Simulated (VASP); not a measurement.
# MnMoN2 (P6_3/mmc) in VASP: a series of runs

The runs below take MnMoN2 through single point, with PBE.

Everything below comes from runs of VASP 6.6.1. Logs are shortened: lines on timing, memory, paths and dates and some standing lists are left out, and cuts for length are marked.

**1. The crystal as given**

It takes space group P6_3/mmc (No. 194, hexagonal). Conventional cell: a = 2.925 Å, b = 2.925 Å, c = 11.113 Å, α = 90.00°, β = 90.00°, γ = 120.00°. Around Mn (site symmetry -3m) lie 6 N at 2.25 Å. Mo (site symmetry -6m2) is surrounded by 6 N at 2.13 Å. N (site symmetry 3m) is surrounded by 3 Mo at 2.13 Å and 3 Mn at 2.25 Å.

The cell comes from a database or a generator and needn't be the stable form of this composition.

**2. Single point, PBE, collinear spin, typed start**

Contents of INCAR:

```
SYSTEM = MnMoN2
  ALGO = Normal
  EDIFF = 1E-7
  ENCUT = 520
  GGA = PE
  ISIF = 2
  ISMEAR = 0
  ISPIN = 2
  LASPH = .True.
  LCHARG = .True.
  LELF = .True.
  LMAXMIX = 4
  LORBIT = 11
  LREAL = .False.
  LVHAR = .True.
  LWAVE = .False.
  MAGMOM = 4 4 1 1 0 0 0 0
  NBANDS = 51
  NELM = 150
  PREC = Accurate
  SIGMA = 0.1
```

Contents of KPOINTS:

```
k-points
0
Gamma
  6 6 2
  0 0 0
```

Contents of POSCAR:

```
MnMoN2
1.0
    2.9249596600      0.0000000000      0.0000000000
   -1.4624798300      2.5330894000      0.0000000000
    0.0000000000      0.0000000000     11.1129045500
Mn Mo N
2 2 4
Direct
    0.0000000000      0.0000000000      0.0000000000
    0.0000000000      0.0000000000      0.5000000000
    0.0000000000      0.0000000000      0.7500000000
    0.0000000000      0.0000000000      0.2500000000
    0.6666666900      0.3333333400      0.8665728600
    0.3333333400      0.6666666900      0.3665728600
    0.6666666900      0.3333333400      0.6334271400
    0.3333333400      0.6666666900      0.1334271300
```

Potentials or basis: VASP PAW PBE potentials, release 64 (Mn_pv, Mo_sv, N).

The run is started by

```sh
$ cat potpaw_PBE.64/Mn_pv/POTCAR potpaw_PBE.64/Mo_sv/POTCAR potpaw_PBE.64/N/POTCAR > POTCAR
$ mpirun -np 1 vasp_std > vasp.out
```

OUTCAR:

```text
SYSTEM = MnMoN2
   EDIFF = 1E-7
   ENCUT = 520
   GGA = PE
   ISIF = 2
   ISMEAR = 0
   ISPIN = 2
   LASPH = .True.
   LORBIT = 11
   LREAL = .False.
   NELM = 150
   PREC = Accurate

 ion  position               nearest neighbor table
   1  0.000  0.000  0.000-   8 2.25   8 2.25   5 2.25   8 2.25   5 2.25   5 2.25   3 2.78   4 2.78

   2  0.000  0.000  0.500-   6 2.25   7 2.25   6 2.25   7 2.25   7 2.25   6 2.25   3 2.78   4 2.78

   3  0.000  0.000  0.750-   5 2.13   7 2.13   5 2.13   7 2.13   5 2.13   7 2.13   1 2.78   2 2.78

   4  0.000  0.000  0.250-   6 2.13   6 2.13   8 2.13   8 2.13   6 2.13   8 2.13   1 2.78   2 2.78

   5  0.667  0.333  0.867-   3 2.13   3 2.13   3 2.13   1 2.25   1 2.25   1 2.25
   6  0.333  0.667  0.367-   4 2.13   4 2.13   4 2.13   2 2.25   2 2.25   2 2.25
   7  0.667  0.333  0.633-   3 2.13   3 2.13   3 2.13   2 2.25   2 2.25   2 2.25
   8  0.333  0.667  0.133-   4 2.13   4 2.13   4 2.13   1 2.25   1 2.25   1 2.25

  LATTYP: Found a hexagonal cell.
 ALAT       =     2.9249596600
 C/A-ratio  =     3.7993360052

  Lattice vectors:

 A1 = (   2.9249596600,   0.0000000000,   0.0000000000)
 A2 = (  -1.4624798300,   2.5330894000,   0.0000000000)
 A3 = (   0.0000000000,   0.0000000000,  11.1129045500)

Analysis of symmetry for initial positions (statically):
=====================================================================
 Subroutine PRICEL returns:
 Original cell was already a primitive cell.

 Routine SETGRP: Setting up the symmetry group for a
 hexagonal supercell.

 Subroutine GETGRP returns: Found 24 space group operations
 (whereof 12 operations were pure point group operations)
 out of a pool of 24 trial point group operations.

The static configuration has the point symmetry D_3d.
 The point group associated with its full space group is D_6h.

Analysis of symmetry for dynamics (positions and initial velocities):
=====================================================================
 Subroutine PRICEL returns:
 Original cell was already a primitive cell.

 Routine SETGRP: Setting up the symmetry group for a
 hexagonal supercell.

 Subroutine GETGRP returns: Found 24 space group operations
 (whereof 12 operations were pure point group operations)
 out of a pool of 24 trial point group operations.

The dynamic configuration has the point symmetry D_3d.
 The point group associated with its full space group is D_6h.

Analysis of structural, dynamic, and magnetic symmetry:
=====================================================================
 Subroutine PRICEL returns:
 Original cell was already a primitive cell.

 Routine SETGRP: Setting up the symmetry group for a
 hexagonal supercell.

 Subroutine GETGRP returns: Found 24 space group operations
 (whereof 12 operations were pure point group operations)
 out of a pool of 24 trial point group operations.

The overall configuration has the point symmetry D_3d.
 The point group associated with its full space group is D_6h.

 Subroutine INISYM returns: Found 24 space group operations
 (whereof 12 operations are pure point group operations),
 and found     1 'primitive' translations

----------------------------------------------------------------------------------------

                                     Primitive cell

  volume of cell :      82.3376

  direct lattice vectors                    reciprocal lattice vectors
     2.924959660  0.000000000  0.000000000     0.341885057  0.197387427  0.000000000
    -1.462479830  2.533089400  0.000000000     0.000000000  0.394774855  0.000000000
     0.000000000  0.000000000 11.112904550     0.000000000  0.000000000  0.089985475

  length of vectors
     2.924959660  2.924959685 11.112904550     0.394774858  0.394774855  0.089985475

  position of ions in fractional coordinates (direct lattice)
     0.000000000  0.000000000  0.000000000
     0.000000000  0.000000000  0.500000000
     0.000000000  0.000000000  0.750000000
     0.000000000  0.000000000  0.250000000
     0.666666690  0.333333340  0.866572860
     0.333333340  0.666666690  0.366572860
     0.666666690  0.333333340  0.633427140
[... 59 lines left out ...]
   dimension x,y,z NGXF=    48 NGYF=   48 NGZF=  168
   ions per type =               2   2   4
   NGX,Y,Z   is equivalent  to a cutoff of  13.64, 13.64, 12.57 a.u.
   NGXF,Y,Z  is equivalent  to a cutoff of  27.28, 27.28, 25.13 a.u.
 SYSTEM =  MnMoN2
   PREC   = accura    normal or accurate (medium, high low for compatibility)
   ISTART =      0    job   : 0-new  1-cont  2-samecut
   ICHARG =      2    charge: 1-file 2-atom 10-const
   ISPIN  =      2    spin polarized calculation?
   LNONCOLLINEAR =      F non collinear calculations
   LSORBIT =      F    spin-orbit coupling
   LASPH  =      T    aspherical Exc in radial PAW
   ENCUT  =  520.0 eV  38.22 Ry    6.18 a.u.   5.44  5.44 20.66*2*pi/ulx,y,z
   NELM   =    150;   NELMIN=  2; NELMDL= -5     # of ELM steps
   EDIFF  = 0.1E-06   stopping-criterion for ELM
   LREAL  =      F    real-space projection
   EDIFFG = 0.1E-05   stopping-criterion for IOM
   NSW    =      0    number of steps for IOM
   IBRION =     -1    ionic relax: 0-MD 1-quasi-New 2-CG
   NFREE  =      0    steps in history (QN), initial steepest desc. (CG)
   ISIF   =      2    stress and relaxation
   ISYM   =      2    0-nonsym 1-usesym 2-fastsym
   POTIM  = 0.5000    time-step for ionic-motion
   TEBEG  =    0.0;   TEEND  =   0.0 temperature during run
   PSTRESS=    0.0 pullay stress
   NELECT =      74.0000    total number of electrons
   NUPDOWN=      -1.0000    fix difference up-down
   EMIN   =  10.00;   EMAX   =-10.00  energy-range for DOS
   EFERMI =   0.00;   METHOD = LEGACY
   ISMEAR =     0;   SIGMA  =   0.10  broadening in eV -4-tet -1-fermi 0-gaus
   EFERMI_NEDOS =   21; number of points for ismear=-14 and -15
   IALGO  =     38    algorithm
   IMIX   =      4    mixing-type and parameters
     AMIX     =   0.40;   BMIX     =  1.00
     AMIX_MAG =   1.60;   BMIX_MAG =  1.00
  volume/ion in A,a.u.               =      10.29        69.46
  Fermi-wavevector in a.u.,A,eV,Ry     =   1.579863  2.985508 33.959691  2.495967
  Thomas-Fermi vector in A             =   2.680178
   LORBIT       =     11    0 simple, 1 ext, 2 COOP (PROOUT), +10 PAW based schemes
   GGA     = PE    functional components
   LHFCALC =     F    Hartree Fock is set to
   AEXX    =    0.0000 exact exchange contribution
   IVDW    =     0    specifies the selected vdW correction
   LEPSILON=     F    determine dielectric tensor
   LRPA    =     F    only Hartree local field effects (RPA)
 spin polarized calculation
 Gauss-broadening in eV      SIGMA  =   0.10
  energy-cutoff  :      520.00
  volume of cell :       82.34
 maximum number of plane-waves:      2262
 NGX is ok and might be reduce to    24
   NGX = 11   NGY = 11   NGZ = 41

 number of electron      74.0000000 magnetization      10.0000000

 number of electron      74.0000039 magnetization       6.8975849

 Free energy of the ion-electron system (eV)
  ---------------------------------------------------
  ext. energy  EPLUGINS =         0.00000000
  ---------------------------------------------------
  free energy    TOTEN  =       -75.70417240 eV

  energy without entropy =      -75.67333593  energy(sigma->0) =      -75.68875416

 E-fermi :  10.4787     XC(G=0): -13.0167

 val. band max:       10.4574767501   @ k =   0.1667   0.0000   0.5000
 cond. band min:      10.4836145972   @ k =   0.1667   0.0000   0.0000
 fundamental gap:      0.0261378471
 Fermi energy:        10.4786990331

 spin component 1

 k-point     1 :       0.0000    0.0000    0.0000
  band No.  band energies     occupation
      1     -51.9104      1.00000
      2     -51.9102      1.00000
      3     -39.4213      1.00000
      4     -39.4199      1.00000
      5     -39.3381      1.00000
      6     -39.3381      1.00000
[... 717 lines left out ...]
     48      14.4064      0.00000
     49      14.7024      0.00000
 Fermi energy:        10.4786990331

 spin component 2

 k-point     1 :       0.0000    0.0000    0.0000
  band No.  band energies     occupation
      1     -51.8428      1.00000
      2     -51.8427      1.00000
      3     -36.0085      1.00000
      4     -36.0061      1.00000
      5     -35.7840      1.00000
      6     -35.7840      1.00000
[... 717 lines left out ...]
     48      14.7676      0.00000
     49      15.2717      0.00000
 [bands above 49 left out]

------------------------ aborting loop because EDIFF is reached ----------------------------------------

  FORCE on cell =-STRESS in cart. coord.  units (eV):
  Direction    XX          YY          ZZ          XY          YZ          ZX
  --------------------------------------------------------------------------------------
  -------------------------------------------------------------------------------------
  Total       -5.7957741     -5.7957742     -5.7008067      0.0000000      0.0000000      0.0000000
  in kB     -112.7779112   -112.7779138   -110.9299752      0.0000000      0.0000000      0.0000000
  external PRESSURE =    -112.1619334 kB  Pullay stress =       0.0000000 kB

 VOLUME and BASIS-vectors are now :
 -----------------------------------------------------------------------------
  energy-cutoff  :      520.00
  volume of cell :       82.34
      direct lattice vectors                 reciprocal lattice vectors
     2.924959660  0.000000000  0.000000000     0.341885057  0.197387427  0.000000000
    -1.462479830  2.533089400  0.000000000     0.000000000  0.394774855  0.000000000
     0.000000000  0.000000000 11.112904550     0.000000000  0.000000000  0.089985475

 POSITION                                       TOTAL-FORCE (eV/Angst)
 -----------------------------------------------------------------------------------
      0.00000      0.00000      0.00000        -0.000000     -0.000000      0.000000
      0.00000      0.00000      5.55645        -0.000000     -0.000000      0.000000
      0.00000      0.00000      8.33468         0.000000      0.000000      0.000000
      0.00000      0.00000      2.77823        -0.000000     -0.000000     -0.000000
      1.46248      0.84436      9.63014        -0.000000      0.000000      0.568981
     -0.00000      1.68873      4.07369         0.000000      0.000000      0.568981
      1.46248      0.84436      7.03922        -0.000000     -0.000000     -0.568981
     -0.00000      1.68873      1.48276         0.000000      0.000000     -0.568981
 -----------------------------------------------------------------------------------
    total drift:                               -0.000051     -0.000089      0.000055

  FREE ENERGIE OF THE ION-ELECTRON SYSTEM (eV)
  ---------------------------------------------------
  free  energy   TOTEN  =       -75.7041723979 eV

  energy  without entropy=      -75.6733359272  energy(sigma->0) =      -75.68875416

 total charge

# of ion       s       p       d       tot
------------------------------------------
    1        0.230   6.227   5.065  11.522
    2        0.230   6.227   5.065  11.522
    3        2.304   6.270   3.906  12.481
    4        2.304   6.270   3.906  12.481
    5        1.244   2.418   0.000   3.662
    6        1.244   2.418   0.000   3.662
    7        1.244   2.418   0.000   3.662
    8        1.244   2.418   0.000   3.662
--------------------------------------------------
tot         10.046  34.667  17.942  62.654

 magnetization (x)

# of ion       s       p       d       tot
------------------------------------------
    1        0.012   0.018   3.222   3.253
    2        0.012   0.018   3.222   3.253
    3        0.001   0.000   0.093   0.095
    4        0.001   0.000   0.093   0.095
    5        0.005  -0.003   0.000   0.002
    6        0.005  -0.003   0.000   0.002
    7        0.005  -0.003   0.000   0.002
    8        0.005  -0.003   0.000   0.002
--------------------------------------------------
tot          0.048   0.024   6.631   6.703
```

Wall time 5.8 min (1 thread of AMD EPYC 7R43 (Zen 3), shared host); peak memory 0.27 GiB.

Results:

```yaml
Free_energy: -75.7042 eV
Pressure: -11.2 GPa
Largest_force: 0.569 eV/Å
Band_gap_on_the_k_mesh: none (metal or under the smearing width)
Net_moment: 6.90 μB per cell
Site_moments: Mn +3.25; Mo +0.10; N +0.00 μB
Valence_electrons_inside_the_program's_atomic_spheres: Mn 11.52; Mo 12.48; N 3.66
```

Forces in eV/Å, atoms in the order of the input:
```
Mn   0.000  0.000  0.000
Mn   0.000  0.000  0.000
Mo   0.000  0.000  0.000
Mo   0.000  0.000  0.000
N    0.000  0.000  0.569
N    0.000  0.000  0.569
N    0.000  0.000 -0.569
N    0.000  0.000 -0.569
```

Caveat: the k mesh is coarse (spacing up to 0.41 Å⁻¹), so the values aren't converged.

**3. Single point, PBE, collinear spin, typed start**

This run uses another cell than the first one, of 9.35 Å³/atom, 0.909 times its volume.

Contents of INCAR:

```
PREC = Accurate ; ENCUT = 520
EDIFF = 1E-7 ; ISMEAR = 0
SIGMA = 0.1 ; LREAL = False
LASPH = True ; NELM = 150
ALGO = Fast ; ISIF = 2
LWAVE = False ; LCHARG = False
ISPIN = 2 ; MAGMOM = 2.29 2.29 0 0 0 0 0 0
LORBIT = 11 ; LMAXMIX = 4
GGA = PE ; NBANDS = 51
```

Contents of KPOINTS:

```
regular mesh
0
Gamma
  9 9 2
```

Contents of POSCAR:

```
MnMoN2
1.0
    2.8510116410      0.0000000000      0.0000000000
   -1.4255058205      2.4690485076      0.0000000000
    0.0000000000      0.0000000000     10.6289963241
Mn Mo N
2 2 4
Direct
    0.0000000000      0.0000000000      0.0000000000
    0.0000000000      0.0000000000      0.5000000000
    0.0000000000      0.0000000000      0.7500000000
    0.0000000000      0.0000000000      0.2500000000
    0.6666666667      0.3333333333      0.8790041054
    0.3333333333      0.6666666667      0.3790041054
    0.6666666667      0.3333333333      0.6209958946
    0.3333333333      0.6666666667      0.1209958946
```

Potentials or basis: VASP PAW PBE potentials, release 64 (Mn_pv, Mo_sv, N).

The run is started by

```sh
$ cat potpaw_PBE.64/Mn_pv/POTCAR potpaw_PBE.64/Mo_sv/POTCAR potpaw_PBE.64/N/POTCAR > POTCAR
$ mpirun -np 1 vasp_std > vasp.out
```

OUTCAR:

```text
PREC = Accurate
   ENCUT = 520
   EDIFF = 1E-7
   ISMEAR = 0
   LREAL = False
   LASPH = True
   NELM = 150
   ISIF = 2
   ISPIN = 2
   LORBIT = 11
   GGA = PE

 ion  position               nearest neighbor table
   1  0.000  0.000  0.000-   5 2.09   8 2.09   5 2.09   8 2.09   5 2.09   8 2.09   3 2.66   4 2.66

   2  0.000  0.000  0.500-   6 2.09   7 2.09   7 2.09   6 2.09   7 2.09   6 2.09   3 2.66   4 2.66

   3  0.000  0.000  0.750-   5 2.14   7 2.14   5 2.14   7 2.14   5 2.14   7 2.14   1 2.66   2 2.66

   4  0.000  0.000  0.250-   6 2.14   8 2.14   6 2.14   8 2.14   6 2.14   8 2.14   1 2.66   2 2.66

   5  0.667  0.333  0.879-   1 2.09   1 2.09   1 2.09   3 2.14   3 2.14   3 2.14
   6  0.333  0.667  0.379-   2 2.09   2 2.09   2 2.09   4 2.14   4 2.14   4 2.14
   7  0.667  0.333  0.621-   2 2.09   2 2.09   2 2.09   3 2.14   3 2.14   3 2.14
   8  0.333  0.667  0.121-   1 2.09   1 2.09   1 2.09   4 2.14   4 2.14   4 2.14
[... 2754 lines left out ...]
      1.42551      0.82302      6.60056        -0.000000      0.000000     -0.184463
     -0.00000      1.64603      1.28606        -0.000000      0.000000     -0.184463
 -----------------------------------------------------------------------------------
    total drift:                                0.000000      0.000000      0.000000

  FREE ENERGIE OF THE ION-ELECTRON SYSTEM (eV)
  ---------------------------------------------------
  free  energy   TOTEN  =       -75.5385127934 eV

  energy  without entropy=      -75.5013748002  energy(sigma->0) =      -75.51994380

 total charge

# of ion       s       p       d       tot
------------------------------------------
    1        0.275   6.326   5.201  11.803
    2        0.275   6.326   5.201  11.803
    3        2.305   6.273   3.992  12.570
    4        2.305   6.273   3.992  12.570
    5        1.239   2.445   0.000   3.683
    6        1.239   2.445   0.000   3.683
    7        1.239   2.445   0.000   3.683
    8        1.239   2.445   0.000   3.683
--------------------------------------------------
tot         10.115  34.977  18.386  63.478

 magnetization (x)

# of ion       s       p       d       tot
------------------------------------------
    1        0.000   0.000   0.000   0.000
    2        0.000   0.000   0.000   0.000
    3        0.000   0.000   0.000   0.000
    4        0.000   0.000   0.000   0.000
    5        0.000  -0.000   0.000  -0.000
    6        0.000  -0.000   0.000  -0.000
    7        0.000  -0.000   0.000  -0.000
    8        0.000  -0.000   0.000  -0.000
--------------------------------------------------
tot          0.000  -0.000   0.000   0.000
```

It took 4.7 min on 1 thread of Intel Xeon Platinum 8488C (Sapphire Rapids), shared host; peak memory 0.32 GiB.

What came out:

| Quantity | Value |
| --- | --- |
| Free energy | -75.5385 eV |
| Pressure | -7.5 GPa |
| Largest force | 0.184 eV/Å |
| Band gap on the k mesh | none (metal or under the smearing width) |
| Net moment | 0.00 μB per cell |
| Valence electrons inside the program's atomic spheres | Mn 11.80; Mo 12.57; N 3.68 |

Forces in eV/Å, atoms in the order of the input:
```
Mn   0.000  0.000  0.000
Mn   0.000  0.000  0.000
Mo   0.000  0.000  0.000
Mo   0.000  0.000  0.000
N    0.000  0.000  0.184
N    0.000  0.000  0.184
N    0.000  0.000 -0.184
N    0.000  0.000 -0.184
```

Caveat: the starting moments collapsed, and a magnetic state may lie lower.
